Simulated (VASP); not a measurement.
# YSc (P-6m2) in VASP: single point with PBEsol

Aim: the single point of YSc with PBEsol.

Program: VASP 6.6.1. These are calculated values, not measurements. Logs are shortened: lines on timing, memory, paths and dates and some standing lists are left out, and cuts for length are marked.

### 1 The cell of the first run

It takes space group P-6m2 (No. 187, hexagonal). The conventional cell has a = 3.520 Å, b = 3.520 Å, c = 5.404 Å, α = 90.00°, β = 90.00°, γ = 120.00°. Within 4.4 Å of Y (site symmetry -6m2) lie 6 Sc at 3.38 Å and 6 Y at 3.52 Å. Within 4.4 Å of Sc (site symmetry -6m2) lie 6 Y at 3.38 Å and 6 Sc at 3.52 Å.

### 2 Single point, PBEsol

INCAR

```
  PREC = Accurate
  ENCUT = 500
  EDIFF = 1E-6
  ISMEAR = 0
  SIGMA = 0.1
  LREAL = False
  LASPH = True
  NELM = 120
  ALGO = Normal
  ISIF = 2
  LWAVE = False
  LCHARG = False
  GGA = PS
  NBANDS = 18
  GGA_COMPAT = False
```

KPOINTS

```
regular mesh
0
Gamma
  6 6 4
```

POSCAR

```
YSc
1.0
    3.5201658294      0.0000000000      0.0000000000
   -1.7600829147      3.0485530338      0.0000000000
    0.0000000000      0.0000000000      5.4041162200
Y Sc
1 1
Direct
    0.0000000000      0.0000000000      0.0000000000
    0.3333333300      0.6666666700      0.5000000000
```

Potentials or basis: VASP PAW PBE potentials, release 64 (Y_sv, Sc_sv).

Launch:

```bash
$ cat potpaw_PBE.64/Y_sv/POTCAR potpaw_PBE.64/Sc_sv/POTCAR > POTCAR
$ mpirun -np 1 vasp_std > vasp.out
```

OUTCAR:

```text
PREC = Accurate
   ENCUT = 500
   EDIFF = 1E-6
   ISMEAR = 0
   LREAL = False
   LASPH = True
   NELM = 120
   ISIF = 2
   GGA = PS

 ion  position               nearest neighbor table
   1  0.000  0.000  0.000-   2 3.38   2 3.38   2 3.38   2 3.38   2 3.38   2 3.38
   2  0.333  0.667  0.500-   1 3.38   1 3.38   1 3.38   1 3.38   1 3.38   1 3.38

  LATTYP: Found a hexagonal cell.
 ALAT       =     3.5201658294
 C/A-ratio  =     1.5351879661

  Lattice vectors:

 A1 = (   3.5201658294,   0.0000000000,   0.0000000000)
 A2 = (  -1.7600829147,   3.0485530338,   0.0000000000)
 A3 = (   0.0000000000,   0.0000000000,   5.4041162200)

Analysis of symmetry for initial positions (statically):
=====================================================================
 Subroutine PRICEL returns:
 Original cell was already a primitive cell.

 Routine SETGRP: Setting up the symmetry group for a
 hexagonal supercell.

 Subroutine GETGRP returns: Found 12 space group operations
 (whereof 12 operations were pure point group operations)
 out of a pool of 24 trial point group operations.

The static configuration has the point symmetry D_3h.

Analysis of symmetry for dynamics (positions and initial velocities):
=====================================================================
 Subroutine PRICEL returns:
 Original cell was already a primitive cell.

 Routine SETGRP: Setting up the symmetry group for a
 hexagonal supercell.

 Subroutine GETGRP returns: Found 12 space group operations
 (whereof 12 operations were pure point group operations)
 out of a pool of 24 trial point group operations.

The dynamic configuration has the point symmetry D_3h.

 Subroutine INISYM returns: Found 12 space group operations
 (whereof 12 operations are pure point group operations),
 and found     1 'primitive' translations

----------------------------------------------------------------------------------------

                                     Primitive cell

  volume of cell :      57.9938

  direct lattice vectors                    reciprocal lattice vectors
     3.520165829  0.000000000  0.000000000     0.284077526  0.164012236  0.000000000
    -1.760082915  3.048553034  0.000000000     0.000000000  0.328024472  0.000000000
     0.000000000  0.000000000  5.404116220     0.000000000  0.000000000  0.185044133

  length of vectors
     3.520165829  3.520165829  5.404116220     0.328024472  0.328024472  0.185044133

  position of ions in fractional coordinates (direct lattice)
     0.000000000  0.000000000  0.000000000
     0.333333330  0.666666670  0.500000000

  ion indices of the primitive-cell ions
   primitive index   ion index
                 1           1
                 2           2

----------------------------------------------------------------------------------------

 KPOINTS: regular mesh

Automatic generation of k-mesh.
 Grid dimensions read from file:
 generate k-points for:    6    6    4

 Generating k-lattice:

  Cartesian coordinates                     Fractional coordinates (reciprocal lattice)
     0.047346254  0.027335373  0.000000000     0.166666667  0.000000000  0.000000000
     0.000000000  0.054670745  0.000000000     0.000000000  0.166666667  0.000000000
     0.000000000  0.000000000  0.046261033     0.000000000  0.000000000  0.250000000

  Length of vectors
     0.054670745  0.054670745  0.046261033

  Shift w.r.t. Gamma in fractional coordinates (k-lattice)
     0.000000000  0.000000000  0.000000000

 Subroutine IBZKPT returns following result:
 ===========================================

 Found     21 irreducible k-points:

 Following reciprocal coordinates:
            Coordinates               Weight
  0.000000  0.000000  0.000000      1.000000
  0.166667  0.000000  0.000000      6.000000
  0.333333  0.000000  0.000000      6.000000
  0.500000  0.000000  0.000000      3.000000
  0.166667  0.166667  0.000000      6.000000
  0.333333  0.166667  0.000000     12.000000
[... 13 lines left out ...]
  0.333333  0.166667  0.500000     12.000000
  0.333333  0.333333  0.500000      2.000000
   k-points           NKPTS =     21   k-points in BZ     NKDIM =     21   number of bands    NBANDS=     18
   number of dos      NEDOS =    301   number of ions     NIONS =      2
   total plane-waves  NPLWV =  31360
   dimension x,y,z NGX =    28 NGY =   28 NGZ =   40
   dimension x,y,z NGXF=    56 NGYF=   56 NGZF=   80
   ions per type =               1   1
   NGX,Y,Z   is equivalent  to a cutoff of  13.22, 13.22, 12.31 a.u.
   NGXF,Y,Z  is equivalent  to a cutoff of  26.45, 26.45, 24.61 a.u.
 SYSTEM =  unknown system
   PREC   = accura    normal or accurate (medium, high low for compatibility)
   ISTART =      0    job   : 0-new  1-cont  2-samecut
   ICHARG =      2    charge: 1-file 2-atom 10-const
   ISPIN  =      1    spin polarized calculation?
   LNONCOLLINEAR =      F non collinear calculations
   LSORBIT =      F    spin-orbit coupling
   LASPH  =      T    aspherical Exc in radial PAW
   ENCUT  =  500.0 eV  36.75 Ry    6.06 a.u.   6.42  6.42  9.85*2*pi/ulx,y,z
   NELM   =    120;   NELMIN=  2; NELMDL= -5     # of ELM steps
   EDIFF  = 0.1E-05   stopping-criterion for ELM
   LREAL  =      F    real-space projection
   EDIFFG = 0.1E-04   stopping-criterion for IOM
   NSW    =      0    number of steps for IOM
   IBRION =     -1    ionic relax: 0-MD 1-quasi-New 2-CG
   NFREE  =      0    steps in history (QN), initial steepest desc. (CG)
   ISIF   =      2    stress and relaxation
   ISYM   =      2    0-nonsym 1-usesym 2-fastsym
   POTIM  = 0.5000    time-step for ionic-motion
   TEBEG  =    0.0;   TEEND  =   0.0 temperature during run
   PSTRESS=    0.0 pullay stress
   NELECT =      22.0000    total number of electrons
   NUPDOWN=      -1.0000    fix difference up-down
   EMIN   =  10.00;   EMAX   =-10.00  energy-range for DOS
   EFERMI =   0.00;   METHOD = LEGACY
   ISMEAR =     0;   SIGMA  =   0.10  broadening in eV -4-tet -1-fermi 0-gaus
   EFERMI_NEDOS =   21; number of points for ismear=-14 and -15
   IALGO  =     38    algorithm
   IMIX   =      4    mixing-type and parameters
     AMIX     =   0.40;   BMIX     =  1.00
     AMIX_MAG =   1.60;   BMIX_MAG =  1.00
  volume/ion in A,a.u.               =      29.00       195.68
  Fermi-wavevector in a.u.,A,eV,Ry     =   1.185101  2.239515 19.108884  1.404463
  Thomas-Fermi vector in A             =   2.321301
   LORBIT       =      0    0 simple, 1 ext, 2 COOP (PROOUT), +10 PAW based schemes
   GGA     = PS    functional components
   LHFCALC =     F    Hartree Fock is set to
   AEXX    =    0.0000 exact exchange contribution
   IVDW    =     0    specifies the selected vdW correction
   LEPSILON=     F    determine dielectric tensor
   LRPA    =     F    only Hartree local field effects (RPA)
 non-spin polarized calculation
 Gauss-broadening in eV      SIGMA  =   0.10
  energy-cutoff  :      500.00
  volume of cell :       57.99
 maximum number of plane-waves:      1486
 NGX is ok and might be reduce to    28
   NGX = 13   NGY = 13   NGZ = 19

 number of electron      22.0000002 magnetization

 Free energy of the ion-electron system (eV)
  ---------------------------------------------------
  ext. energy  EPLUGINS =         0.00000000
  ---------------------------------------------------
  free energy    TOTEN  =       -13.32995617 eV

  energy without entropy =      -13.31272873  energy(sigma->0) =      -13.32134245

 E-fermi :   3.1662     XC(G=0):  -9.6944

 val. band max:        3.1104444571   @ k =   0.3333   0.1667   0.2500
 cond. band min:       3.1835017861   @ k =   0.3333   0.0000   0.0000
 fundamental gap:      0.0730573290
 Fermi energy:         3.1662269296

 k-point     1 :       0.0000    0.0000    0.0000
  band No.  band energies     occupation
      1     -46.3733      2.00000
      2     -39.2130      2.00000
      3     -25.0959      2.00000
      4     -25.0027      2.00000
      5     -25.0027      2.00000
      6     -19.2504      2.00000
[... 10 lines left out ...]
     17       5.4071      0.00000
     18       5.4071      0.00000

 k-point     2 :       0.1667    0.0000    0.0000
  band No.  band energies     occupation
      1     -46.3695      2.00000
      2     -39.1993      2.00000
      3     -25.0894      2.00000
      4     -25.0384      2.00000
      5     -25.0113      2.00000
      6     -19.2337      2.00000
[... 10 lines left out ...]
     17       5.6143      0.00000
     18       5.9600      0.00000

 k-point     3 :       0.3333    0.0000    0.0000
  band No.  band energies     occupation
      1     -46.3619      2.00000
      2     -39.1718      2.00000
      3     -25.1091      2.00000
      4     -25.0764      2.00000
      5     -25.0286      2.00000
      6     -19.3701      2.00000
[... 10 lines left out ...]
     17       6.4916      0.00000
     18       7.4881      0.00000

 k-point     4 :       0.5000    0.0000    0.0000
  band No.  band energies     occupation
      1     -46.3582      2.00000
      2     -39.1579      2.00000
      3     -25.1441      2.00000
      4     -25.0699      2.00000
      5     -25.0372      2.00000
      6     -19.4957      2.00000
[... 312 lines left out ...]
      4     -25.0781      2.00000
      5     -25.0309      2.00000
      6     -19.2775      2.00000
[... 10 lines left out ...]
     17       6.8121      0.00000
     18       6.8245      0.00000

 k-point    20 :       0.3333    0.1667    0.5000
  band No.  band energies     occupation
      1     -46.3581      2.00000
      2     -39.1579      2.00000
      3     -25.1279      2.00000
      4     -25.0716      2.00000
      5     -25.0554      2.00000
      6     -19.4252      2.00000
[... 10 lines left out ...]
     17       6.7007      0.00000
     18       7.2476      0.00000

 k-point    21 :       0.3333    0.3333    0.5000
  band No.  band energies     occupation
      1     -46.3562      2.00000
      2     -39.1509      2.00000
      3     -25.1049      2.00000
      4     -25.1008      2.00000
      5     -25.0694      2.00000
      6     -19.3368      2.00000
[... 10 lines left out ...]
     17       6.3926      0.00000
     18       7.6372      0.00000

------------------------ aborting loop because EDIFF is reached ----------------------------------------

  FORCE on cell =-STRESS in cart. coord.  units (eV):
  Direction    XX          YY          ZZ          XY          YZ          ZX
  --------------------------------------------------------------------------------------
  -------------------------------------------------------------------------------------
  Total       -0.9037289     -0.9037289     -0.8868603      0.0000000      0.0000000      0.0000000
  in kB      -24.9670481    -24.9670481    -24.5010242      0.0000000      0.0000000      0.0000000
  external PRESSURE =     -24.8117068 kB  Pullay stress =       0.0000000 kB

 VOLUME and BASIS-vectors are now :
 -----------------------------------------------------------------------------
  energy-cutoff  :      500.00
  volume of cell :       57.99
      direct lattice vectors                 reciprocal lattice vectors
     3.520165829  0.000000000  0.000000000     0.284077526  0.164012236  0.000000000
    -1.760082915  3.048553034  0.000000000     0.000000000  0.328024472  0.000000000
     0.000000000  0.000000000  5.404116220     0.000000000  0.000000000  0.185044133

 POSITION                                       TOTAL-FORCE (eV/Angst)
 -----------------------------------------------------------------------------------
      0.00000      0.00000      0.00000        -0.000000      0.000000      0.000000
     -0.00000      2.03237      2.70206         0.000000      0.000000      0.000000
 -----------------------------------------------------------------------------------
    total drift:                                0.000020     -0.000012     -0.000000

  FREE ENERGIE OF THE ION-ELECTRON SYSTEM (eV)
  ---------------------------------------------------
  free  energy   TOTEN  =       -13.3299561731 eV

  energy  without entropy=      -13.3127287307  energy(sigma->0) =      -13.32134245
```

Run time: 27 s. Hardware: 1 thread of Intel Xeon 8481C, shared host; peak memory 0.2 GiB.

Results:

```yaml
Free_energy: -13.3300 eV
Pressure: -2.5 GPa
Band_gap_on_the_k_mesh: zero (bands 11 and 12 overlap by 1.45 eV)
```

Caveat: the PAW data sets were made with another functional, which shifts forces and pressure a little.

The gap in the log of VASP goes by the Fermi energy; the results here count the filled bands.